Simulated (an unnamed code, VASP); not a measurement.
# MgH2 (Pbcn) in two plane-wave programs

One calculation is typed for both programs; each brings its own data sets. How far apart do they land? The cell is taken from a series of runs on this material, whose earlier steps may have relaxed, scaled, displaced or heated it; both programs get it as it stands.

Program: the unnamed code. Level of theory: plane waves, with VASP 6.6.1 beside it; HSE06. Results are calculated unless marked as measured.

In doubt: a hybrid run on one k-point (step 3), which bears on gaps, levels and energies.

### Step 1. The structure

The cell holds 48 atoms: 16 Mg and 32 H. Cell: a = 8.549 Å, b = 8.549 Å, c = 8.549 Å, α = 116.9°, β = 101.8°, γ = 110.1°.

### Step 2. VASP: single point, HSE06

With cell and atoms fixed, the geometry can't cause a difference; cores, projectors, grids and the points listed under the comparison can.

Lines of VASP's logs that name or quote its potential files are left out.

The run reads the wave functions of an earlier VASP run, which isn't shown here.

INCAR

```
SYSTEM = MgH2
PREC = Accurate
ENCUT = 400
EDIFF = 1E-06
NELM = 100
ISMEAR = 0
SIGMA = 0.01
LREAL = Auto
ALGO = Normal
LHFCALC = .TRUE.
AEXX = 0.25
GGA = PE
HFSCREEN = 0.208
LASPH = .TRUE.
NBANDS = 65
PRECFOCK = Fast
LORBIT = 11
LWAVE = .FALSE.
LCHARG = .FALSE.
ISIF = 2
ISYM = 0
```

POSCAR

```
MgH2
1.0
   -4.4760315100      5.3936688800      4.8946452400
    4.4760315100     -5.3936688800      4.8946452400
    4.4760315100      5.3936688800     -4.8946452400
Mg H
16 32
Direct
    0.2896916673      0.1250000000      0.6646916673
    0.2896916673      0.6250000000      0.1646916673
    0.7896916673      0.1250000000      0.1646916673
    0.7896916673      0.6250000000      0.6646916673
    0.4603083327      0.1250000000      0.3353083327
    0.4603083327      0.6250000000      0.8353083327
    0.9603083327      0.1250000000      0.8353083327
    0.9603083327      0.6250000000      0.3353083327
    0.2103083327      0.3750000000      0.3353083327
    0.2103083327      0.8750000000      0.8353083327
    0.7103083327      0.3750000000      0.8353083327
    0.7103083327      0.8750000000      0.3353083327
    0.0396916673      0.3750000000      0.6646916673
    0.0396916673      0.8750000000      0.1646916673
    0.5396916673      0.3750000000      0.1646916673
    0.5396916673      0.8750000000      0.6646916673
    0.1611535535      0.0798022871      0.8158998030
    0.1611535535      0.5798022871      0.3158998030
    0.6611535535      0.0798022871      0.3158998030
    0.6611535535      0.5798022871      0.8158998030
    0.0888464465      0.4047462494      0.9186487335
    0.0888464465      0.9047462494      0.4186487335
    0.5888464465      0.4047462494      0.4186487335
    0.5888464465      0.9047462494      0.9186487335
    0.2639024841      0.3452537506      0.6841001970
    0.2639024841      0.8452537506      0.1841001970
    0.7639024841      0.3452537506      0.1841001970
    0.7639024841      0.8452537506      0.6841001970
    0.4860975159      0.1701977129      0.5813512665
    0.4860975159      0.6701977129      0.0813512665
    0.9860975159      0.1701977129      0.0813512665
    0.9860975159      0.6701977129      0.5813512665
    0.0139024841      0.3298022871      0.4186487335
    0.0139024841      0.8298022871      0.9186487335
    0.5139024841      0.3298022871      0.9186487335
    0.5139024841      0.8298022871      0.4186487335
    0.2360975159      0.1547462494      0.3158998030
    0.2360975159      0.6547462494      0.8158998030
    0.7360975159      0.1547462494      0.8158998030
    0.7360975159      0.6547462494      0.3158998030
    0.4111535535      0.0952537506      0.0813512665
    0.4111535535      0.5952537506      0.5813512665
    0.9111535535      0.0952537506      0.5813512665
    0.9111535535      0.5952537506      0.0813512665
    0.3388464465      0.4201977129      0.1841001970
    0.3388464465      0.9201977129      0.6841001970
    0.8388464465      0.4201977129      0.6841001970
    0.8388464465      0.9201977129      0.1841001970
```

KPOINTS

```
Automatic mesh
0
Gamma
1 1 1
0.25 0.25 0.25
```

PAW data sets: Mg and H (PBE family, release 64).

On the command line:

```sh
$ export OMP_NUM_THREADS=3
$ mpirun -np 1 vasp_std
```

Numbers of over 12 decimals in the logs are rounded to 6 here.

What it wrote:

```text
[banner, memory and clock lines left out]
running    1 mpi-ranks, on    1 nodes
[...]
Offloading initialized ...    1 GPUs detected
[...]
LDA part: xc-table for (Slater+PW92), standard interpolation
|                                                                             |
|           W    W    AA    RRRRR   N    N  II  N    N   GGGG   !!!           |
|           W    W   A  A   R    R  NN   N  II  NN   N  G    G  !!!           |
|           W    W  A    A  R    R  N N  N  II  N N  N  G       !!!           |
|           W WW W  AAAAAA  RRRRR   N  N N  II  N  N N  G  GGG   !            |
|           WW  WW  A    A  R   R   N   NN  II  N   NN  G    G                |
|           W    W  A    A  R    R  N    N  II  N    N   GGGG   !!!           |
|                                                                             |
|     Your generating k-point grid is not commensurate with the symmetry      |
|     of the lattice. This can cause slow convergence with respect to         |
|     k-points for HF-type calculations.                                      |
[...]
|        hexagonal, fcc, and fcc-orthorhombic lattices).                      |
|      ) and/or set KBLOWUP = .FALSE.                                         |
|                                                                             |

 found WAVECAR, reading the header
 POSCAR, INCAR and KPOINTS ok, starting setup
[...]
reading WAVECAR
 the WAVECAR file was read successfully
 initial charge from wavefunction
 entering main loop
       N       E                     dE             d eps       ncg     rms          rms(c)
DAV:   1    -0.160694501934E+03   -0.16069E+03   -0.18055E+00   130   0.404E+00    0.523E-01
DAV:   2    -0.160719807317E+03   -0.25305E-01   -0.94654E-02   139   0.900E-01    0.331E-01
DAV:   3    -0.160719518578E+03    0.28874E-03   -0.17568E-03   148   0.139E-01    0.207E-01
DAV:   4    -0.160719209056E+03    0.30952E-03   -0.34722E-04   148   0.565E-02    0.128E-01
DAV:   5    -0.160719139647E+03    0.69409E-04   -0.16562E-04   140   0.367E-02    0.800E-02
DAV:   6    -0.160719129676E+03    0.99707E-05   -0.50138E-05   140   0.204E-02    0.506E-02
DAV:   7    -0.160719129121E+03    0.55459E-06   -0.14382E-05   148   0.112E-02    0.320E-02
DAV:   8    -0.160719129227E+03   -0.10592E-06   -0.42320E-06   140   0.617E-03
   1 F= -.16071913E+03 E0= -.16071913E+03  d E =-.165842E-18
```

OUTCAR, selected parts (step 2):

```text
  Total       -2.1741593     -3.0498518     -5.4072511     -0.0061448     -0.0072887     -0.0061682
  in kB       -7.3695897    -10.3378609    -18.3285662     -0.0208287     -0.0247059     -0.0209078
  external PRESSURE =     -12.0120056 kB  Pullay stress =       0.0000000 kB

 POSITION                                       TOTAL-FORCE (eV/Angst)
 -----------------------------------------------------------------------------------
      2.23802      4.47342     -1.22366         0.000047      0.014560     -0.000044
      2.23802     -0.92025      3.67098         0.000047      0.014560     -0.000044
     -2.23802      4.47342      3.67098         0.000047      0.014560     -0.000044
      2.23802      4.47342      3.67098         0.000047      0.014561     -0.000044
      0.00000      3.61708      1.22366        -0.000045     -0.014558     -0.000049
      4.47603      3.61708      1.22366        -0.000045     -0.014558     -0.000049
      0.00000      9.01075      1.22366        -0.000045     -0.014558     -0.000049
      0.00000      3.61708      6.11831        -0.000045     -0.014558     -0.000049
      2.23802      0.92025      1.22366        -0.000047     -0.014560      0.000043
      6.71405      0.92025      1.22366        -0.000047     -0.014560      0.000044
      2.23802      6.31392      1.22366        -0.000047     -0.014561      0.000044
      2.23802      0.92025      6.11831        -0.000047     -0.014560      0.000044
      4.47603      1.77658     -1.22366         0.000045      0.014558      0.000049
      4.47603     -3.61708      3.67098         0.000045      0.014558      0.000049
[...]
-----------------------------------------------------------------------------------
    total drift:                                0.000000     -0.000000      0.000000

  FREE ENERGIE OF THE ION-ELECTRON SYSTEM (eV)
  ---------------------------------------------------
  free  energy   TOTEN  =      -160.7191292272 eV

  energy  without entropy=     -160.7191292272  energy(sigma->0) =     -160.71912923

[... 3 further parts left out ...]
[key lines of the parts left out:]
E-fermi :  -1.3784
```

The run ends at a pressure of -1.20 GPa, with forces up to 0.044 eV/Å.

(Part 1 of 2 ends here.)

[Lines on the potential files, build, host, timing and source positions are cut from VASP's logs without a mark.]

[Logs are printed without paths, hosts, clocks, repeated set-up lines and the standing remarks that a program may print on its own settings, such as how far it seeks lower states.]

[Hosts, paths, dates, database ids (printed as entryN), source tags and the programs' standing remarks are cut or masked in the printed files.]

[VASP runs that did not converge can be left out without a line of their own.]
